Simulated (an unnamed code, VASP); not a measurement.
# P: VASP beside the unnamed code

Aim: how closely do two programs agree when they are given the same cell, functional and k mesh? The cell is taken from a series of runs on this material, whose earlier steps may have relaxed, scaled, displaced or heated it; both programs get it as it stands.

Method: plane waves, with VASP 6.6.1 beside it; PBE with D3(BJ), in the unnamed code.

## Step 1: The structure

It takes space group Cmce (No. 64, orthorhombic). The conventional cell has a = 3.326 Å, b = 10.119 Å, c = 4.110 Å, α = 90.00°, β = 90.00°, γ = 90.00°. Nearest to P lie 3 P at 2.23 to 2.25 Å.

Structure file:

```cif
data_structure
_symmetry_space_group_name_H-M 'Cmce'
_symmetry_Int_Tables_number 64
_cell_length_a 3.3257
_cell_length_b 10.1191
_cell_length_c 4.1105
_cell_angle_alpha 90.000
_cell_angle_beta 90.000
_cell_angle_gamma 90.000
_cell_volume 138.33
loop_
_atom_site_label
_atom_site_type_symbol
_atom_site_symmetry_multiplicity
_atom_site_Wyckoff_symbol
_atom_site_fract_x
_atom_site_fract_y
_atom_site_fract_z
_atom_site_occupancy
P1 P 8 f 0.50000 0.60738 0.06978 1
```

## Step 2: unnamed code: zone-centre phonons, PBE with D3(BJ)

The unnamed code runs on its PAW soft_1 files.

Second derivatives magnify differences that forces hide, and they need a tight electronic threshold.

The input, input.yaml:

```yaml
crystal:
  lattice:
    - [1.6628424618, -5.0595551254, 0.0]
    - [1.6628424618, 5.0595551254, 0.0]
    - [0.0, 0.0, 4.1104927964]
  atoms:
    - { symbol: P, position: [0.8926182127, 0.1073817873, 0.0697836738] }
    - { symbol: P, position: [0.6073817873, 0.3926182127, 0.5697836738] }
    - { symbol: P, position: [0.1073817873, 0.8926182127, 0.9302163262] }
    - { symbol: P, position: [0.3926182127, 0.6073817873, 0.4302163262] }
kpoints:
  mp_grid: { grid: [16, 16, 12] }
hamiltonian:
  xc: pbe
  dispersion: d3bj
  pseudopotentials: { kind: paw, paw: { folder: soft_1 } }
scf:
  occupations: { method: methfessel_paxton, width: 0.2 }
output:
  eigenvalues: true
phonons:
  method: dfpt
```

Launch:

```
dft run input.yaml --threads 4 --pin off --max-ram 16384MiB --backend cpu --events-out ev --progress --plain --runs-dir out
```

Numbers of over 12 decimals in the logs are rounded to 6 here.

The program printed:

```text
zone centre: on kpoints.mp_grid the ground state, and the responses unless they are solved on pairs of k-points, stand on 826 of the mesh's 3072 k-points, reduced under 2 symmetry operations, with k and −k counted as one. Each operation leaves every solved displacement unchanged or reverses it
Engine: dft, x86_64-unknown-linux-gnu
Pseudopotentials: kind: paw
Pseudopotential: P, paw, valence charge 5, recommended cutoff 420 eV (normal), soft_1/P.paw
Functional definition: PBE
  parameter kappa = 0.804
  parameter beta = 0.066725
  exchange = pbe_x(kappa = kappa, mu = beta*pi^2/3)
  correlation = pbe_c(beta = beta)
Crystal: 4 atoms, lattice volume = 69.165 Å³
Basis set: ecut = 420 eV, 1341 PW (Γ), exchange–correlation on 72×72×60 points (8 copies of the dense FFT grid, shifted against one another)
Bands: 14, of which v1, the nominal top of the filled ones, is band 10 counted from 1 (9 counted from 0)
Symmetry: 8 space group operations
k-points: 826 of 3072 (irreducible under 2 space group operations, time reversal used)
Non-local potential: P, projectors of the file, l = 0: 2, l = 1: 2, l = 2: 1
PAW form: soft (Blöchl's): semilocal exchange-correlation on the pseudo side does not see the compensation charge
PAW one-centre angular grid: P, 110 points (default); XC on 64 Gauss nodes
Initial density: superposition of atomic densities (chi_scale 0.1, normalization cell)
Initial wavefunctions: pseudopotential atomic-orbital guess
Functional: x = pbe(κ = 0.804, μ = 0.219515), c = pbe(β = 0.066725)
SCF iter   1: F=—  HF=-3024.292708 eV  |F-HF|=—  |Δ(HF+E_count)|=         —  Δρ=3.97e-2  dr2=6.90e-1  ethr=3.10e-3  ⟨swp⟩=7.5  Hψ=193903  notcnv=0
automatic band count: the SCF goes on with 18 bands, as 14 were too few: they end inside the smearing window of the response
preconditioner: auto → Kerker (q_TF=auto, 2.219 Å⁻¹)  [metal: Δε(μ)=0.010 eV  Ē_g=10.803 eV  σ=0.200 eV  W_gap=0.04  n_scr=12 (ndim 8)  ℏωp=20.0 eV  f_vac=0.000  D(μ)=0.12/eV (n_scr^D=0)]
SCF iter   2: F=—  HF=-3024.205211 eV  |F-HF|=—  |Δ(HF+E_count)|=   8.75e-2  S|Δr|=    0.00e0  Δρ=2.40e-2  dr2=2.68e-1  ethr=3.10e-3  ⟨swp⟩=1.0  Hψ=21495  notcnv=0
SCF iter   3: F=—  HF=-3024.152620 eV  |F-HF|=—  |Δ(HF+E_count)|=   5.26e-2  S|Δr|=    0.00e0  Δρ=1.87e-3  dr2=1.64e-3  ethr=1.34e-3  ⟨swp⟩=1.5  Hψ=15466  notcnv=0
SCF iter   4: F=—  HF=-3024.154583 eV  |F-HF|=—  |Δ(HF+E_count)|=   1.96e-3  S|Δr|=    0.00e0  Δρ=6.21e-4  dr2=2.05e-4  ethr=8.20e-6  ⟨swp⟩=2.7  Hψ=22570  notcnv=0
SCF iter   5: F=—  HF=-3024.154768 eV  |F-HF|=—  |Δ(HF+E_count)|=   1.85e-4  S|Δr|=    0.00e0  Δρ=9.91e-5  dr2=7.34e-6  ethr=1.02e-6  ⟨swp⟩=2.5  Hψ=21107  notcnv=0
SCF iter   6: F=—  HF=-3024.154768 eV  |F-HF|=—  |Δ(HF+E_count)|=   6.41e-7  S|Δr|=    0.00e0  Δρ=2.15e-5  dr2=2.82e-7  ethr=3.67e-8  ⟨swp⟩=2.7  Hψ=21853  notcnv=0
SCF iter   7: F=—  HF=-3024.154769 eV  |F-HF|=—  |Δ(HF+E_count)|=   3.18e-7  S|Δr|=    0.00e0  Δρ=3.68e-6  dr2=2.25e-8  ethr=1.41e-9  ⟨swp⟩=2.9  Hψ=22835  notcnv=0  defer=13
SCF iter   8: F=—  HF=-3024.154769 eV  |F-HF|=—  |Δ(HF+E_count)|=   1.32e-9  S|Δr|=    0.00e0  Δρ=8.38e-7  dr2=1.03e-9  ethr=1.13e-10  ⟨swp⟩=2.4  Hψ=18806  notcnv=0  defer=14
SCF iter   9: F=—  HF=-3024.154769 eV  |F-HF|=—  |Δ(HF+E_count)|=  4.23e-11  S|Δr|=    0.00e0  Δρ=1.78e-7  dr2=3.75e-11  ethr=5.17e-12  ⟨swp⟩=2.6  Hψ=21106  notcnv=0  defer=15
SCF iter  10: F=-3024.154769 eV  HF=-3024.154769 eV  |F-HF|=9.09e-13  |Δ(HF+E_count)|=  3.64e-12  S|Δr|=    0.00e0  Δρ=3.23e-8  dr2=5.54e-13  ethr=1.00e-12  ⟨swp⟩=13.8  Hψ=97147  notcnv=0
SCF 1 converged in 10 iterations: F = -3024.154769 eV  dr2 = 5.54e-13
  greatest PAW one-centre occupation: 0.809 electrons in one spin orbital (limit 2), on the P atom at site 3 (counted from 0), in its partial waves of l = 0
DFPT response loops at Γ: preconditioner auto → Kerker (q_TF=auto, 2.219 Å⁻¹) (partly filled bands, converged f_vac=0.000); β = 1.00, the filter's whole step (`scf.mixing.beta` (0.50) is not read by the response loops under this deck's `scf.mixing.preconditioner`; to damp them name `kerker` or `kerker_dos`, under which they read `scf.mixing.beta`, and type it under 1.00, their step now; both keys bind the ground state too); Broyden in place of MSR1
SCF converged after 10 iterations
Stability not checked: this state was not tested for a lower state beside it, because cold or Methfessel-Paxton smearing, or corrected tetrahedra, fill the levels in a way that the test cannot read (fill_not_monotonic; see scf.lower_state_search)
Free energy (F): -3024.154769 eV
Harris-Foulkes:  -3024.154769 eV  (|F-HF|=9.09e-13)
Internal energy: -3024.156082 eV  (E = F + TS)
E sigma→0 (E₀):  -3024.155097 eV
Entropy (-TS):   0.001314 eV (0.328 meV/atom)
Fermi energy:    8.783612 eV
--- Per-component energies (eV) ---
  E_band       = 39.495798
  E_kinetic    = 275.716405
  E_local      = -200.039227  (includes V_loc(G=0)·N_el)
  E_nonlocal   = 130.381840
  E_hartree    = 54.369724
  E_xc         = -291.830040
  E_vxc        = -244.516526  (∫ρ·V_xc dr)
  E_paw        = -2232.614476  (= ΣΔE_a)
  E_vpaw       = -30.786141  (= ΣTr[D̂ρ^β])
  E_aug_tail   = -0.000001  (compensation charges beyond the density's cutoff)
  E_ewald      = -758.515001
  E_disp       = -1.625306  (pairwise vdW)
  E_smearing   = 0.001314  (= −TS)
  E_closure    = -0.000000  (closes the sum)
  Σ components = -3024.154769   (vs F -3024.154769, Δ=0.00e0)
--- Band table (eV; the first three rows and the last of 826) ---
  k-point 0: bands = [... 6 lower, 4.6475, 5.9055, 6.0323, 7.4045, 9.8925, 10.0044, 10.6237, 12.3101, ... 4 higher]
  k-point 1: bands = [... 6 lower, 4.6649, 6.0391, 6.4384, 7.1213, 9.8327, 10.4267, 10.6022, 12.0963, ... 4 higher]
  k-point 2: bands = [... 6 lower, 4.7733, 6.0519, 6.5158, 7.2886, 9.9884, 10.4931, 11.1124, 11.6289, ... 4 higher]
  k-point 825: bands = [... 6 lower, 6.3903, 6.3903, 7.5940, 7.5940, 10.0526, 10.0526, 11.4754, 11.4754, ... 4 higher]
--- Phonons (Γ-DFPT): 3 representative perturbations + reference, on 826 of 3072 k-points (Σ response iterations 9) ---
  k mesh reduced under 2 symmetry operations, with k and −k counted as one. Each operation leaves every solved displacement unchanged or reverses it
  ASR residual: 1.201e-5 → 0.000e0 eV/Å²; symmetrization residual: 8.772e-7 eV/Å²
  pairwise dispersion correction: d3bj (s6 = 1.0, s8 = 0.7875, a1 = 0.4289, a2_bohr = 4.4407), with the weights of each atom's references fixed at the reference crystal's, and the forces and stress that the weights' published response gives there kept as a pressure on the atom's counted neighbours (hamiltonian.dispersion)
  ASR residual per site (eV/Å²): 1.20e-5 1.20e-5 1.20e-5 1.20e-5
  Γ frequencies (cm⁻¹): 0.00 0.00 0.00 83.03 179.69 215.79 368.57 399.09 415.28 420.23 445.79 461.12
  non-analytic LO–TO correction: not included (Born effective charges unavailable; polar crystals: no LO–TO splitting at Γ)
```

The job ended after 45 s (4 threads of Intel Xeon 6975P-C (Granite Rapids), shared host; peak memory 2.7 GiB).

In the SCF lines HF is the Harris–Foulkes energy and dr2 the Hartree energy of the density residual, in eV; the loop may stop once dr2 is under the threshold and the program's other checks hold. Hψ counts applications of the Hamiltonian.

(Continued in part 2 of 2.)

[Lines on the potential files, build, host, timing and source positions are cut from VASP's logs without a mark.]

[Logs are printed without paths, hosts, clocks, repeated set-up lines and the standing remarks that a program may print on its own settings, such as how far it seeks lower states.]

[Hosts, paths, dates, database ids (printed as entryN), source tags and the programs' standing remarks are cut or masked in the printed files.]

[VASP runs that did not converge can be left out without a line of their own.]
